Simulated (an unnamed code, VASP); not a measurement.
**Cross-check of BaO between VASP and the unnamed code**

Wanted: the spread between two codes on one cell, functional and k mesh. The cell is taken from a series of runs on this material, whose earlier steps may have relaxed, scaled, displaced or heated it; both programs get it as it stands.

Program: the unnamed code. Level of theory: plane waves, with VASP 6.6.1 beside it; LDA, spin-orbit coupling. Results are calculated unless marked as measured.

### 1. Starting point

Symmetry: Fm-3m, No. 225, cubic system. Conventional cell: a = 5.434 Å, b = 5.434 Å, c = 5.434 Å, α = 90.00°, β = 90.00°, γ = 90.00°. Nearest to Ba lie 6 O at 2.72 Å. Nearest to O lie 6 Ba at 2.72 Å. Farther neighbours and most contacts between anions are not listed.

As a file:

```cif
data_structure
_symmetry_space_group_name_H-M 'P 1'
_symmetry_Int_Tables_number 1
_cell_length_a 3.8424
_cell_length_b 3.8424
_cell_length_c 3.8424
_cell_angle_alpha 60.000
_cell_angle_beta 60.000
_cell_angle_gamma 60.000
_cell_volume 40.11
loop_
_atom_site_label
_atom_site_type_symbol
_atom_site_fract_x
_atom_site_fract_y
_atom_site_fract_z
_atom_site_occupancy
Ba1 Ba 0.00000 0.00000 0.00000 1
O2 O 0.50000 0.50000 0.50000 1
```

### 2. VASP: relaxation of cell and atoms, LDA, spin-orbit coupling

The relaxed volume is the usual yardstick between codes: in a stiff, nearly cubic crystal its relative difference is about their pressure difference at one cell divided by the bulk modulus.

Lines of VASP's logs that name or quote its potential files are left out.

INCAR reads:

```
SYSTEM = BaO
PREC = Accurate ; ENCUT = 600
EDIFF = 1E-7 ; ISMEAR = 0
SIGMA = 0.01 ; LREAL = .FALSE.
LASPH = .TRUE. ; NELM = 150
ALGO = Normal ; ISIF = 3
LWAVE = .FALSE. ; LCHARG = .FALSE.
MAGMOM = 0 0 0 0 0 0 ; LORBIT = 11
LSORBIT = .TRUE. ; GGA_COMPAT = .FALSE.
LORBMOM = .TRUE. ; GGA = CA
IBRION = 2 ; NSW = 80
EDIFFG = -0.001
```

POSCAR reads:

```
BaO
1.0
    0.0000000000      2.7170090066      2.7170090066
    2.7170090066      0.0000000000      2.7170090066
    2.7170090066      2.7170090066      0.0000000000
Ba O
1 1
Direct
    0.0000000000      0.0000000000      0.0000000000
    0.5000000000      0.5000000000      0.5000000000
```

KPOINTS reads:

```
regular mesh
0
G
  9 9 9
  0 0 0
```

PAW data sets: Ba_sv and O (LDA family, release 64).

Started as:

```console
$ mpirun -np 1 vasp_ncl > vasp.out
```

Numbers of over 12 decimals in the logs are rounded to 6 here.

The log of the run:

```text
[banner, memory and clock lines left out]
POSCAR found type information on POSCAR BaO
 POSCAR found :  2 types and       2 ions
 LDA part: xc-table for (Slater(with rela. corr.)+CA(PZ))
 , standard interpolation
 POSCAR, INCAR and KPOINTS ok, starting setup
 FFT: planning ... GRIDC
 FFT: planning ... GRID_SOFT
 FFT: planning ... GRID
 WAVECAR not read
 entering main loop
N       E                     dE             d eps       ncg     rms          rms(c)
DAV:   1     0.102039247866E+03    0.10204E+03   -0.86532E+03  1680   0.139E+03
DAV:   2    -0.989647519635E+01   -0.11194E+03   -0.10325E+03  2408   0.270E+02
DAV:   3    -0.157529721371E+02   -0.58565E+01   -0.58045E+01  2312   0.620E+01
DAV:   4    -0.159082405812E+02   -0.15527E+00   -0.15523E+00  2248   0.840E+00
DAV:   5    -0.159093960444E+02   -0.11555E-02   -0.11554E-02  2168   0.740E-01    0.968E+00
DAV:   6    -0.135530876607E+02    0.23563E+01   -0.12427E+01  1912   0.283E+01    0.665E+00
DAV:   7    -0.133621947715E+02    0.19089E+00   -0.12227E+00  1952   0.889E+00    0.239E+00
DAV:   8    -0.133099761061E+02    0.52219E-01   -0.13450E-01  1912   0.356E+00    0.661E-01
DAV:   9    -0.133100495283E+02   -0.73422E-04   -0.89344E-03  2552   0.631E-01    0.222E-01
DAV:  10    -0.133102438865E+02   -0.19436E-03   -0.14200E-03  1904   0.358E-01    0.925E-02
DAV:  11    -0.133101293404E+02    0.11455E-03   -0.21663E-04  1912   0.138E-01    0.227E-02
DAV:  12    -0.133101212574E+02    0.80830E-05   -0.41302E-05  2080   0.541E-02    0.712E-03
DAV:  13    -0.133101245383E+02   -0.32809E-05   -0.10955E-05  1992   0.265E-02    0.100E-02
DAV:  14    -0.133101216063E+02    0.29320E-05   -0.10748E-05  2128   0.266E-02    0.151E-03
DAV:  15    -0.133101216592E+02   -0.52854E-07   -0.95483E-07  2000   0.703E-03
   1 F= -.13310122E+02 E0= -.13310122E+02  d E =-.133101E+02  mag=     0.0000     0.0000     0.0000
       N       E                     dE             d eps       ncg     rms          rms(c)
DAV:   1    -0.134717667027E+02   -0.16165E+00   -0.36555E+00  1776   0.179E+01    0.291E+00
DAV:   2    -0.133508824970E+02    0.12088E+00   -0.67043E-01  1784   0.663E+00    0.943E-01
DAV:   3    -0.133211903156E+02    0.29692E-01   -0.85267E-02  1992   0.270E+00    0.502E-01
DAV:   4    -0.133138718739E+02    0.73184E-02   -0.48279E-02  2120   0.163E+00    0.170E-01
DAV:   5    -0.133140310460E+02   -0.15917E-03   -0.19512E-03  2168   0.279E-01    0.119E-01
DAV:   6    -0.133140928824E+02   -0.61836E-04   -0.42328E-05  2152   0.563E-02    0.984E-02
DAV:   7    -0.133143290876E+02   -0.23621E-03   -0.21355E-04  1984   0.131E-01    0.127E-02
DAV:   8    -0.133143295710E+02   -0.48345E-06   -0.10119E-05  2072   0.294E-02    0.101E-02
DAV:   9    -0.133143299007E+02   -0.32967E-06   -0.43386E-07  2048   0.531E-03    0.731E-03
DAV:  10    -0.133143303622E+02   -0.46149E-06   -0.13764E-06  1936   0.102E-02    0.104E-03
DAV:  11    -0.133143303645E+02   -0.22419E-08   -0.86138E-08  1192   0.276E-03
   2 F= -.13314330E+02 E0= -.13314330E+02  d E =-.420871E-02  mag=    -0.0000     0.0000    -0.0000
       N       E                     dE             d eps       ncg     rms          rms(c)
DAV:   1    -0.133393632130E+02   -0.25033E-01   -0.52851E-01  1784   0.687E+00    0.112E+00
DAV:   2    -0.133219516315E+02    0.17412E-01   -0.95821E-02  1736   0.252E+00    0.366E-01
DAV:   3    -0.133175670703E+02    0.43846E-02   -0.12457E-02  1976   0.103E+00    0.181E-01
DAV:   4    -0.133165706486E+02    0.99642E-03   -0.66228E-03  2080   0.608E-01    0.682E-02
DAV:   5    -0.133165933655E+02   -0.22717E-04   -0.29015E-04  2192   0.105E-01    0.523E-02
DAV:   6    -0.133165978912E+02   -0.45257E-05   -0.61515E-06  2000   0.207E-02    0.465E-02
DAV:   7    -0.133166363802E+02   -0.38489E-04   -0.53639E-05  1944   0.661E-02    0.101E-02
DAV:   8    -0.133166362577E+02    0.12243E-06   -0.32412E-06  2208   0.162E-02    0.864E-03
DAV:   9    -0.133166361395E+02    0.11820E-06   -0.12314E-07  1432   0.338E-03    0.687E-03
DAV:  10    -0.133166359850E+02    0.15455E-06   -0.17519E-06  1928   0.112E-02    0.695E-04
DAV:  11    -0.133166359998E+02   -0.14802E-07   -0.14283E-07  1320   0.343E-03
   3 F= -.13316636E+02 E0= -.13316636E+02  d E =-.651434E-02  mag=     0.0000     0.0000    -0.0000
[... lines that VASP prints between these steps are left out, but for these:]
 reached required accuracy - stopping structural energy minimisation
```

OUTCAR, selected parts (step 2):

```text
 ion  position               nearest neighbor table
   1  0.000  0.000  0.000-   2 2.72   2 2.72   2 2.72   2 2.72   2 2.72   2 2.72
   2  0.500  0.500  0.500-   1 2.72   1 2.72   1 2.72   1 2.72   1 2.72   1 2.72

The overall configuration has the point symmetry O_h .

----------------------------------------------------------------------------------------

  volume of cell :      40.1147

  direct lattice vectors                    reciprocal lattice vectors
     0.000000000  2.717009007  2.717009007    -0.184025890  0.184025890  0.184025890
     2.717009007  0.000000000  2.717009007     0.184025890 -0.184025890  0.184025890
     2.717009007  2.717009007  0.000000000     0.184025890  0.184025890 -0.184025890

 Following reciprocal coordinates:
            Coordinates               Weight
  0.000000  0.000000  0.000000      1.000000
  0.111111  0.000000  0.000000      8.000000
  0.222222  0.000000  0.000000      8.000000
  0.333333  0.000000  0.000000      8.000000
  0.444444  0.000000  0.000000      8.000000
  0.111111  0.111111  0.000000      6.000000
  0.222222  0.111111  0.000000     24.000000
  0.333333  0.111111  0.000000     24.000000
  0.444444  0.111111  0.000000     24.000000
 -0.444444  0.111111  0.000000     24.000000
 -0.333333  0.111111  0.000000     24.000000
 -0.222222  0.111111  0.000000     24.000000
 -0.111111  0.111111  0.000000     12.000000
  0.222222  0.222222  0.000000      6.000000
  0.333333  0.222222  0.000000     24.000000
  0.444444  0.222222  0.000000     24.000000
[...]
2     -23.6438      1.00000
      3     -13.3996      1.00000
      4     -13.3996      1.00000
      5     -10.4994      1.00000
      6     -10.4994      1.00000
      7      -8.8562      1.00000
      8      -8.8562      1.00000
      9      -8.4029      1.00000
     10      -8.4029      1.00000
     11       1.0912      1.00000
     12       1.0912      1.00000
     13       1.3150      1.00000
     14       1.3150      1.00000
     15       1.3947      1.00000
     16       1.3947      1.00000
     17       4.0196      0.00000
     18       4.0196      0.00000
     19       8.0881      0.00000
     20       8.0881      0.00000
     21       9.7399      0.00000
     22       9.7399      0.00000
     23      10.4005      0.00000
     24      10.4005      0.00000

 k-point    22 :      -0.4444    0.3333    0.0000
  band No.  band energies     occupation
      1     -23.6114      1.00000
      2     -23.6114      1.00000
      3     -13.4849      1.00000
      4     -13.4849      1.00000
      5     -10.5471      1.00000
      6     -10.5471      1.00000
      7      -8.8981      1.00000
      8      -8.8981      1.00000
      9      -8.3635      1.00000
     10      -8.3635      1.00000
     11       0.7938      1.00000
     12       0.7938      1.00000
     13       1.0242      1.00000
     14       1.0242      1.00000
     15       1.5070      1.00000
     16       1.5070      1.00000
     17       4.7629      0.00000
     18       4.7629      0.00000
     19       8.4929      0.00000
     20       8.4929      0.00000
     21       8.9129      0.00000
     22       8.9129      0.00000
     23      10.5325      0.00000
     24      10.5325      0.00000

 k-point    23 :      -0.3333    0.3333    0.0000
  band No.  band energies     occupation
      1     -23.6182      1.00000
      2     -23.6182      1.00000
      3     -13.6115      1.00000
      4     -13.6115      1.00000
      5     -10.4235      1.00000
      6     -10.4235      1.00000
      7      -8.7552      1.00000
      8      -8.7552      1.00000
      9      -8.2334      1.00000
     10      -8.2334      1.00000
     11       0.3488      1.00000
     12       0.3488      1.00000
     13       0.6144      1.00000
     14       0.6144      1.00000
     15       1.5210      1.00000
     16       1.5210      1.00000
     17       5.9457      0.00000
     18       5.9457      0.00000
     19       7.5163      0.00000
     20       7.5163      0.00000
     21       9.2592      0.00000
     22       9.2592      0.00000
     23       9.8219      0.00000
     24       9.8219      0.00000

 k-point    24 :       0.4444    0.4444    0.0000
  band No.  band energies     occupation
      1     -23.6143      1.00000
      2     -23.6143      1.00000
      3     -13.2697      1.00000
      4     -13.2697      1.00000
      5     -10.7233      1.00000
      6     -10.7233      1.00000
      7      -9.0735      1.00000
      8      -9.0735      1.00000
      9      -8.4935      1.00000
     10      -8.4935      1.00000
     11       1.3734      1.00000
     12       1.3734      1.00000
     13       1.6351      1.00000
     14       1.6351      1.00000
     15       1.7045      1.00000
     16       1.7045      1.00000
     17       3.5284      0.00000
     18       3.5284      0.00000
     19       7.8591      0.00000
     20       7.8591      0.00000
     21      10.7355      0.00000
     22      10.7355      0.00000
     23      11.0042      0.00000
     24      11.0042      0.00000

 [... further k-points ...]

------------------------ aborting loop because EDIFF is reached ----------------------------------------

  FORCE on cell =-STRESS in cart. coord.  units (eV):
  Direction    XX          YY          ZZ          XY          YZ          ZX
  --------------------------------------------------------------------------------------
  augment    -0.90940    -0.90940    -0.90940    -0.00002    -0.00002    -0.00002
  -------------------------------------------------------------------------------------
  Total        0.0001086      0.0001086      0.0001086      0.0000000      0.0000000      0.0000000
  in kB        0.0042316      0.0042316      0.0042316      0.0000000      0.0000000      0.0000000
  external PRESSURE =       0.0042316 kB  Pullay stress =       0.0000000 kB

 VOLUME and BASIS-vectors are now :
 -----------------------------------------------------------------------------
  energy-cutoff  :      600.00
  volume of cell :       41.10
      direct lattice vectors                 reciprocal lattice vectors
    -0.000000000  2.739097745  2.739097745    -0.182541861  0.182541861  0.182541861
     2.739097745 -0.000000000  2.739097745     0.182541861 -0.182541861  0.182541861
     2.739097745  2.739097745  0.000000000     0.182541861  0.182541861 -0.182541861

 POSITION                                       TOTAL-FORCE (eV/Angst)
 -----------------------------------------------------------------------------------
      0.00000      0.00000      0.00000        -0.000000      0.000000     -0.000000
      2.73910      2.73910      2.73910         0.000000     -0.000000      0.000000
 -----------------------------------------------------------------------------------
    total drift:                               -0.000000     -0.000000     -0.000000

  FREE ENERGIE OF THE ION-ELECTRON SYSTEM (eV)
  ---------------------------------------------------
  free  energy   TOTEN  =       -13.3166359998 eV

  energy  without entropy=      -13.3166359998  energy(sigma->0) =      -13.31663600

 reached required accuracy - stopping structural energy minimisation

 orbital moment (x)

 # of ion     p       d       tot
 ----------------------------------------
  1        -0.000  -0.000  -0.000
  2        -0.000   0.000  -0.000
 ----------------------------------------
           -0.000  -0.000  -0.000

 orbital moment (y)

 # of ion     p       d       tot
 ----------------------------------------
  1         0.000   0.000   0.000
  2        -0.000   0.000  -0.000
 ----------------------------------------
           -0.000   0.000   0.000

 orbital moment (z)

 # of ion     p       d       tot
 ----------------------------------------
  1         0.000   0.000   0.000
  2         0.000   0.000   0.000
 ----------------------------------------
            0.000   0.000   0.000

 Spin-Orbit-Coupling matrix elements

 Ion:    1  E_soc:     -0.4100384
 l=   1
     0.0000000    -0.0681467    -0.0681467
    -0.0681467     0.0000000    -0.0681467
    -0.0681467    -0.0681467     0.0000000
 l=   2
     0.0000000    -0.0000125     0.0000000    -0.0000125    -0.0001805
    -0.0000125     0.0000000    -0.0001354    -0.0000125    -0.0000451
     0.0000000    -0.0001354     0.0000000    -0.0001354     0.0000000
    -0.0000125    -0.0000125    -0.0001354     0.0000000    -0.0000451
    -0.0001805    -0.0000451     0.0000000    -0.0000451     0.0000000
 l=   3
     0.0000000     0.0000000     0.0000000     0.0000000     0.0000000     0.0000000     0.0000000
     0.0000000     0.0000000     0.0000000     0.0000000     0.0000000     0.0000000     0.0000000
     0.0000000     0.0000000     0.0000000     0.0000000     0.0000000     0.0000000     0.0000000
     0.0000000     0.0000000     0.0000000     0.0000000     0.0000000     0.0000000     0.0000000
     0.0000000     0.0000000     0.0000000     0.0000000     0.0000000     0.0000000     0.0000000
     0.0000000     0.0000000     0.0000000     0.0000000     0.0000000     0.0000000     0.0000000
     0.0000000     0.0000000     0.0000000     0.0000000     0.0000000     0.0000000     0.0000000

 Ion:    2  E_soc:     -0.0005925
 l=   1
     0.0000000    -0.0000987    -0.0000987
    -0.0000987     0.0000000    -0.0000987
    -0.0000987    -0.0000987     0.0000000
 l=   2
     0.0000000     0.0000000     0.0000000     0.0000000     0.0000000
     0.0000000     0.0000000     0.0000000     0.0000000     0.0000000
     0.0000000     0.0000000     0.0000000     0.0000000     0.0000000
     0.0000000     0.0000000     0.0000000     0.0000000     0.0000000
     0.0000000     0.0000000     0.0000000     0.0000000     0.0000000
 l=   3
     0.0000000     0.0000000     0.0000000     0.0000000     0.0000000     0.0000000     0.0000000
     0.0000000     0.0000000     0.0000000     0.0000000     0.0000000     0.0000000     0.0000000
     0.0000000     0.0000000     0.0000000     0.0000000     0.0000000     0.0000000     0.0000000
     0.0000000     0.0000000     0.0000000     0.0000000     0.0000000     0.0000000     0.0000000
     0.0000000     0.0000000     0.0000000     0.0000000     0.0000000     0.0000000     0.0000000
     0.0000000     0.0000000     0.0000000     0.0000000     0.0000000     0.0000000     0.0000000
     0.0000000     0.0000000     0.0000000     0.0000000     0.0000000     0.0000000     0.0000000

 total charge
# of ion       s       p       d       tot
------------------------------------------
    1        2.018   5.613   0.363   7.994
    2        1.546   3.371   0.000   4.917
--------------------------------------------------
tot          3.564   8.984   0.363  12.911

 magnetization (x)
# of ion       s       p       d       tot
------------------------------------------
    1        0.000  -0.000   0.000   0.000
    2        0.000  -0.000   0.000  -0.000
--------------------------------------------------
tot          0.000  -0.000   0.000  -0.000

 magnetization (y)
# of ion       s       p       d       tot
------------------------------------------
    1        0.000   0.000   0.000   0.000
    2       -0.000  -0.000   0.000  -0.000
--------------------------------------------------
tot         -0.000  -0.000   0.000  -0.000

 magnetization (z)
# of ion       s       p       d       tot
------------------------------------------
    1        0.000  -0.000   0.000   0.000
    2       -0.000  -0.000   0.000  -0.000
--------------------------------------------------
tot         -0.000  -0.000   0.000  -0.000
```

[end of part 1 of 2]

[Lines on the potential files, build, host, timing and source positions are cut from VASP's logs without a mark.]

[Logs are printed without paths, hosts, clocks, repeated set-up lines and the standing remarks that a program may print on its own settings, such as how far it seeks lower states.]

[Hosts, paths, dates, database ids (printed as entryN), source tags and the programs' standing remarks are cut or masked in the printed files.]

[VASP runs that did not converge can be left out without a line of their own.]
